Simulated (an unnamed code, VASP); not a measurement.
# Cross-check of TiFe between VASP and the unnamed code, part 2 of 2

Aim: how closely do two programs agree when they are given the same cell, functional and k mesh? The cell is taken from a series of VASP runs on this material, whose earlier steps may have relaxed, scaled or displaced it; both programs get it as it stands.

VASP 6.6.1 and the unnamed code.

So far: The starting structure; VASP: relaxation of cell and atoms, PBEsol.

### 3. The unnamed code: relaxation of cell and atoms, PBEsol

Level of this step: the unnamed code beside VASP: Kohn-Sham DFT, plane waves, PBEsol (unnamed code).

The unnamed code runs on its default PAW (the set named soft_2) files.

The same cell, functional, mesh and smearing now go to the unnamed code, which takes its cutoff from its data sets.

Contents of input.yaml:

```yaml
crystal:
  lattice:
    - [2.9120113584, 0.0, 0.0]
    - [0.0, 2.9120113584, 0.0]
    - [0.0, 0.0, 2.9120113584]
  atoms:
    - { symbol: Fe, position: [0.0, 0.0, 0.0], spin: 3.0 }
    - { symbol: Ti, position: [0.5, 0.5, 0.5], spin: 1.0 }
hamiltonian:
  xc: pbesol
  pseudopotentials: { kind: paw }
magnetization:
  spin_polarized: true
kpoints:
  mp_grid: { grid: [10, 10, 10] }
scf:
  occupations: { method: methfessel_paxton, width: 0.1 }
relax:
  f_tol: 0.01
  max_steps: 60
  cell: { stress_tol: 0.05 }
output:
  forces: true
  stress: true
  write_density: true
  write_potential: true
  elf: true
  volumetric_format: npy
```

On the command line:

```sh
> dft run input.yaml --threads 4 --pin off --max-ram 9216MiB --backend cpu --events-out ev --progress --plain --runs-dir out
```

Numbers of over 12 decimals in the logs are rounded to 6 here.

The program printed:

```text
Engine: dft, aarch64-unknown-linux-gnu
Pseudopotentials: kind: paw
Pseudopotential: Fe, paw, valence charge 16, recommended cutoff 420 eV (normal), Fe.paw
Pseudopotential: Ti, paw, valence charge 12, recommended cutoff 420 eV (normal), Ti.paw
Functional definition: PBEsol
  exchange = pbesol_x
  correlation = pbesol_c
Crystal: 2 atoms, lattice volume = 24.693 Å³
Basis set: ecut = 420 eV, 461 PW (Γ), exchange–correlation on 40×40×40 points (8 copies of the dense FFT grid, shifted against one another)
Bands: 20, of which v1, the nominal top of the filled ones, is band 14 counted from 1 (13 counted from 0)
Symmetry: 48 space group operations
Space group: Pm-3m (ITA 221), of the structure as read, at distance tolerance 2.9e-5 Å
Magnetic group: BNS 221.92 (UNI 1594), of the structure as read, at distance tolerance 2.9e-5 Å
k-points: 56 of 1000
Non-local potential: Fe, projectors of the file, l = 0: 3, l = 1: 2, l = 2: 3, l = 3: 1
Non-local potential: Ti, projectors of the file, l = 0: 3, l = 1: 2, l = 2: 3, l = 3: 1
PAW form: soft (Blöchl's): semilocal exchange-correlation on the pseudo side does not see the compensation charge
PAW frozen core: Fe, regenerated for the run's functional, and the local potential with it (the file was generated under x = pbe(κ = 0.804, μ = 0.219515), c = pbe(β = 0.066725))
PAW frozen core: Ti, regenerated for the run's functional, and the local potential with it (the file was generated under x = pbe(κ = 0.804, μ = 0.219515), c = pbe(β = 0.066725))
PAW one-centre angular grid: Fe, 590 points (default); XC on 64 Gauss nodes
PAW one-centre angular grid: Ti, 590 points (default); XC on 64 Gauss nodes
Initial density: superposition of atomic densities (chi_scale 0.1, normalization cell)
Starting moments: Σ|m| = 4 μB on 2 of 2 sites
Initial wavefunctions: pseudopotential atomic-orbital guess
Functional: x = pbesol(κ = 0.804, μ = 0.123457), c = pbesol(β = 0.046)
SCF iter   1: F=—  HF=-6922.116994 eV  |F-HF|=—  |Δ(HF+E_count)|=         —  Δρ=1.16e-1 (↑1.16e-1 ↓4.21e-2)  dr2=2.32e0  dr2_m=1.01e0  M=2.124 μB ∫|m|=2.289 μB  β_m=0.30  ethr=3.10e-3  ⟨swp⟩=3.8  Hψ=8315  notcnv=0
Mixer restart at iter 1: flushing history
preconditioner: auto → none  [metal: Δε(μ)=0.016 eV  Ē_g=6.129 eV  σ=0.100 eV  W_gap=0.09  n_scr=6 (ndim 8)  ℏωp=25.9 eV  f_vac=0.000  D(μ)=2.61/eV (n_scr^D=32)  sad-step TF]
SCF iter   2: F=—  HF=-6921.601602 eV  |F-HF|=—  |Δ(HF+E_count)|=   5.15e-1  Δρ=7.30e-2 (↑7.30e-2 ↓4.08e-2)  dr2=6.53e-1  dr2_m=6.45e-1  M=1.909 μB ∫|m|=2.240 μB  β_m=0.51  ethr=3.10e-3  ⟨swp⟩=2.5  Hψ=4437  notcnv=0  defer=82
SCF iter   3: F=—  HF=-6922.851233 eV  |F-HF|=—  |Δ(HF+E_count)|=    1.25e0  Δρ=8.08e-2 (↑8.08e-2 ↓3.93e-2)  dr2=1.49e0  dr2_m=5.15e-1  M=1.194 μB ∫|m|=2.163 μB  β_m=0.45  ethr=2.33e-3  ⟨swp⟩=3.2  Hψ=4887  notcnv=0  defer=82
SCF iter   4: F=—  HF=-6923.160129 eV  |F-HF|=—  |Δ(HF+E_count)|=   3.09e-1  Δρ=3.89e-2 (↑2.96e-2 ↓3.89e-2)  dr2=3.76e-2  dr2_m=2.55e-1  M=0.766 μB ∫|m|=2.155 μB  β_m=0.68  ethr=2.33e-3  ⟨swp⟩=2.7  Hψ=4519  notcnv=0  defer=101
SCF iter   5: F=—  HF=-6923.933154 eV  |F-HF|=—  |Δ(HF+E_count)|=         —  Δρ=9.46e-2 (↑9.46e-2 ↓8.40e-2)  dr2=2.50e-2  dr2_m=1.79e0  M=0.016 μB ∫|m|=0.684 μB  β_m=1.00  ethr=1.34e-4  ⟨swp⟩=2.1  Hψ=4021  notcnv=0  defer=102
Mixer restart at iter 5: flushing history
SCF iter   6: F=—  HF=-6923.745061 eV  |F-HF|=—  |Δ(HF+E_count)|=   1.88e-1  Δρ=3.56e-2 (↑1.15e-2 ↓3.56e-2)  dr2=4.50e-1  dr2_m=3.34e-2  M=0.036 μB ∫|m|=0.442 μB  β_m=0.68  ethr=1.79e-4  ⟨swp⟩=2.5  Hψ=4958  notcnv=0  defer=111
SCF iter   7: F=—  HF=-6924.033912 eV  |F-HF|=—  |Δ(HF+E_count)|=   2.89e-1  Δρ=7.61e-2 (↑7.61e-2 ↓4.44e-2)  dr2=3.03e0  dr2_m=5.84e-2  M=-0.015 μB ∫|m|=0.241 μB  β_m=0.35  ethr=1.79e-4  ⟨swp⟩=3.2  Hψ=5714  notcnv=0  defer=107  recentre
SCF iter   8: F=—  HF=-6923.701114 eV  |F-HF|=—  |Δ(HF+E_count)|=   3.33e-1  Δρ=1.83e-2 (↑5.96e-3 ↓1.83e-2)  dr2=3.30e-2  dr2_m=3.31e-2  M=0.023 μB ∫|m|=0.322 μB  β_m=0.08  ethr=1.79e-4  ⟨swp⟩=3.0  Hψ=5564  notcnv=0  defer=123
SCF iter   9: F=—  HF=-6923.697599 eV  |F-HF|=—  |Δ(HF+E_count)|=   3.51e-3  Δρ=1.10e-2 (↑8.91e-3 ↓1.10e-2)  dr2=1.11e-3  dr2_m=2.21e-2  M=0.017 μB ∫|m|=0.266 μB  β_m=0.33  ethr=1.18e-4  ⟨swp⟩=2.0  Hψ=3473  notcnv=0  defer=116
SCF iter  10: F=—  HF=-6923.699013 eV  |F-HF|=—  |Δ(HF+E_count)|=   1.41e-3  Δρ=1.27e-3 (↑9.99e-4 ↓1.27e-3)  dr2=5.92e-4  dr2_m=3.08e-5  M=0.002 μB ∫|m|=0.007 μB  β_m=0.44  ethr=3.98e-6  ⟨swp⟩=2.1  Hψ=4294  notcnv=0  defer=116
SCF iter  11: F=—  HF=-6923.698799 eV  |F-HF|=—  |Δ(HF+E_count)|=   2.14e-4  Δρ=6.45e-4 (↑2.20e-4 ↓6.45e-4)  dr2=5.37e-5  dr2_m=3.06e-5  M=-0.000 μB ∫|m|=0.013 μB  β_m=0.72  ethr=2.11e-6  ⟨swp⟩=2.6  Hψ=3767  notcnv=0  defer=110
SCF iter  12: F=—  HF=-6923.697076 eV  |F-HF|=—  |Δ(HF+E_count)|=         —  Δρ=5.64e-4 (↑4.68e-4 ↓5.64e-4)  dr2=3.31e-4  dr2_m=2.42e-6  M=-0.000 μB ∫|m|=0.004 μB  β_m=0.72  ethr=1.92e-7  ⟨swp⟩=1.5  Hψ=2608  notcnv=0  defer=110
Mixer restart at iter 12: flushing history
iteration 12: the input's own smearing fills from here on; a Gaussian of 0.1 eV has filled iterations ahead of it
[...]
SCF iter  19: F=—  HF=-6923.697053 eV  |F-HF|=—  |Δ(HF+E_count)|=   4.24e-8  S|Δr|=    0.00e0  Δρ=4.35e-6 (↑4.35e-6 ↓3.15e-6)  dr2=2.31e-9  dr2_m=2.64e-9  M=-0.000 μB ∫|m|=0.000 μB  β_m=0.91  ethr=8.81e-11  ⟨swp⟩=6.7  Hψ=10346  notcnv=0
SCF iter  20: F=—  HF=-6923.697053 eV  |F-HF|=—  |Δ(HF+E_count)|=   5.55e-9  S|Δr|=    0.00e0  Δρ=2.15e-6 (↑2.15e-6 ↓1.66e-6)  dr2=3.06e-9  dr2_m=8.22e-11  M=0.000 μB ∫|m|=0.000 μB  β_m=0.93  ethr=8.25e-12  ⟨swp⟩=6.1  Hψ=9815  notcnv=0
SCF iter  21: F=-6923.697053 eV  HF=-6923.697053 eV  |F-HF|=4.78e-10  |Δ(HF+E_count)|=  9.64e-11  S|Δr|=    0.00e0  Δρ=9.17e-7 (↑6.33e-7 ↓9.17e-7)  dr2=4.67e-10  dr2_m=1.21e-11  M=0.000 μB ∫|m|=0.000 μB  ethr=8.25e-12  ⟨swp⟩=5.2  Hψ=8765  notcnv=0
WARN: the starting moments were not kept: the SCF closed with an absolute magnetisation of 2.7e-5 μB, where they sum to 4 μB in size (2 sites). That is at most 0.1 of that sum. Measured as dr2_m measures the in/out step, that magnetisation stands 5.0e-10 eV from none, at or under the dr2_threshold of 1.0e-7 eV: it is no larger than a step whose dr2_m would equal this threshold. The system may hold no moment; this SCF [...]
SCF 1 converged in 21 iterations: F = -6923.697053 eV  dr2 = 4.67e-10
  greatest PAW one-centre occupation: 1.000 electrons in one spin orbital (limit 2), on the Fe atom at site 0 (counted from 0), in its partial waves of l = 0
relax step   1: F+E_penalty+E_count = -6923.69705252 eV  Δ(F+E_penalty+E_count) = +0.000e0 eV  max|allowed force component| = 3.550e-30 eV/Å  Δτ_max = 0.0000 Å  P = +0.633 GPa  Ω = 24.693 Å³  (21 SCF iters, dr2 threshold 1.00e-7 eV, accepted)
[...]
relax step   2: F+E_penalty+E_count = -6923.69717058 eV  Δ(F+E_penalty+E_count) = -1.181e-4 eV  max|allowed force component| = 5.719e-30 eV/Å  Δτ_max = 0.0000 Å  P = +0.067 GPa  Ω = 24.759 Å³  energy of the carried Pulay correction = -2.512e-5 eV  (11 SCF iters, dr2 threshold 2.00e-7 eV, accepted)
[...]
relax step   3: F+E_penalty+E_count = -6923.69716924 eV  Δ(F+E_penalty+E_count) = +1.338e-6 eV  max|allowed force component| = 5.160e-30 eV/Å  Δτ_max = 0.0000 Å  P = +0.000 GPa  Ω = 24.767 Å³  energy of the carried Pulay correction = -2.807e-5 eV  (9 SCF iters, dr2 threshold 1.11e-8 eV, accepted)
[...]
relax step   4: F+E_penalty+E_count = -6923.69720354 eV  Δ(F+E_penalty+E_count) = -3.430e-5 eV  max|allowed force component| = 9.861e-31 eV/Å  Δτ_max = 0.0000 Å  P = +0.002 GPa  Ω = 24.767 Å³  stress off target by 2.34e-3 GPa  SCF on the basis re-selected at this cell (its energy is not comparable with the rows above)  (5 SCF iters)
basis re-selected at this cell: Δ(F+E_penalty+E_count) = -3.430e-5 eV, ΔP = +0.002 GPa vs the last step (what re-selecting the basis moved, of the pressure what is left beyond the Pulay correction that the steps carried, after the strain that the cell walked since its last selection, with what the two solves' SCF thresholds leave and, on support functions, any second-order correction that the steps lacked; it is no m [...]
SCF converged after 5 iterations
Stability not checked: this state was not tested for a lower state beside it, because cold or Methfessel-Paxton smearing, or corrected tetrahedra, fill the levels in a way that the test cannot read (fill_not_monotonic; see scf.lower_state_search)
Magnetization: -0.0000 μB (14.0000 up, 14.0000 down)
Absolute magnetization: 0.0000 μB (∫|ρ↑−ρ↓|, with the PAW one-centre terms)
Spin contamination: 0.0000 ħ² per cell (⟨S²⟩ above its minimum at these occupations)
Per-site moments (μB) at R_I (Å): [(-9.552087730379133e-6, 1.041304), (4.3377248944979375e-6, 1.041304)]
Free energy (F): -6923.697204 eV
Harris-Foulkes:  -6923.697204 eV  (|F-HF|=9.09e-13)
Internal energy: -6923.696932 eV  (E = F + TS)
E sigma→0 (E₀):  -6923.697136 eV
Entropy (-TS):   -0.000272 eV (-0.136 meV/atom)
Fermi energy:    18.190055 eV
Step filling:    the computed levels leave a gap of 0.0032 eV = 0.0 smearing widths at the electron count; against every level under it full and every level over it empty, smearing changes F+E_penalty+E_count by -0.311 meV and its σ→0 estimate by -0.243 meV
--- Per-component energies (eV) ---
  E_band       = -320.517533
  E_kinetic    = 632.565137
  E_local      = -2853.486836  (includes V_loc(G=0)·N_el)
  E_nonlocal   = 223.496585
  E_hartree    = 1210.303154
  E_xc         = -217.006632
  E_vxc        = -277.184186  (∫ρ·V_xc dr)
  E_paw        = -2356.001994  (= ΣΔE_a)
  E_vpaw       = -466.515477  (= ΣTr[D̂ρ^β])
  E_aug_tail   = 0.000928  (compensation charges beyond the density's cutoff)
  E_ewald      = -3563.885862
  E_core_change = 0.318586  (= ΣΔE_core)
  E_smearing   = -0.000272  (= −TS)
  E_closure    = -0.000000  (closes the sum)
  Σ components = -6923.697204   (vs F -6923.697204, Δ=0.00e0)
--- Forces (eV/Å), atoms counted from 1 ---
  atom   1  Fe    -0.00000000     0.00000000     0.00000000
  atom   2  Ti     0.00000000     0.00000000     0.00000000
  max |Σ_I F_I| component: 1.38e-30 eV/Å
--- Stress (GPa, compression-positive) ---
        0.002336      -0.000000       0.000000
       -0.000000       0.002336       0.000000
        0.000000       0.000000       0.002336
  P = ⅓ Tr σ = 0.0023 GPa (0.023 kbar)
--- Band table (eV; the first three rows and the last of 112) ---
  k-point 0 ↑: bands = [... 10 lower, 14.1674, 17.1096, 17.1096, 17.1096, 19.4961, 19.4961, 21.5555, 21.5555, ... 2 higher]
  k-point 1 ↑: bands = [... 10 lower, 14.2818, 17.0940, 17.0940, 17.1573, 19.3620, 19.5462, 21.2388, 21.2388, ... 2 higher]
  k-point 2 ↑: bands = [... 10 lower, 14.5705, 17.0609, 17.0609, 17.2889, 18.9787, 19.6506, 20.5369, 20.5369, ... 2 higher]
  k-point 55 ↓: bands = [... 10 lower, 15.9519, 16.1345, 16.1345, 16.1345, 18.2393, 18.2393, 21.8786, 21.8786, ... 2 higher]
--- Relaxed structure (3 steps of the walk, 3 accepted, 1 SCFs on fresh bases) ---
  F+E_penalty+E_count = -6923.69720354 eV   max|allowed force component| = 9.861e-31 eV/Å   (the final SCF, on the basis selected at the relaxed cell)
  cell:  # Å, volume = 24.7667 Å³
    - [2.914895, 0, 0]
    - [0, 2.914895, 0.0]
    - [0, 0, 2.914895]
  atoms:
    - { symbol: Fe, position: [0, 0, 0] }
    - { symbol: Ti, position: [0.5, 0.5, 0.5] }
```

The job ended after 7.2 s (4 threads of Arm Neoverse V1, shared host; peak memory 0.36 GiB).

### 4. Differences

Known differences besides the potentials themselves: both relaxations stop at a tolerance, which leaves soft axes loose, and VASP keeps its plane-wave basis; the data sets hold 28 valence electrons in the unnamed code (default PAW (the set named soft_2) files) and 20 in VASP; the cutoff is 420 eV in the unnamed code and 450 eV in VASP; the unnamed code makes its cores anew for this functional, VASP keeps those of its PBE data sets; VASP leaves aspherical gradient terms in its spheres out (LASPH is not set), the unnamed code keeps them; the unnamed code adds a Pulay correction to the stress that steers its cell, VASP none. Total energies have different zeros and are not compared.

The two programs side by side:

```tsv
quantity	unnamed code	VASP	difference
volume (Å³)	24.77	24.67	+0.37 %
edge a after relaxation, in the typed setting (Å)	2.915	2.911	+0.12 %
```

The walks stopped with 0.00 GPa left in the unnamed code and 0.05 GPa in VASP; each walk ends within a tolerance, so the volume difference is uncertain by about these residues over the bulk modulus, most in soft cells.

### 5. What came out

```
difference in volume (relaxation of cell and atoms, PBEsol) : 0.37 %
```

The difference in volume is 0.37 % (relaxation of cell and atoms, PBEsol), within the 1.2 % picked in this series as the mark of a large difference, as far as the stopping tolerances let one tell. Such differences can come from data sets, numerical settings and the points named under the comparisons, not from the functional's error against experiment.

[Lines on the potential files, build, host, timing and source positions are cut from VASP's logs without a mark.]

[Logs are printed without paths, hosts, clocks, repeated set-up lines and the standing remarks that a program may print on its own settings, such as how far it seeks lower states.]

[Hosts, paths, dates, database ids (printed as entryN), source tags and the programs' standing remarks are cut or masked in the printed files.]
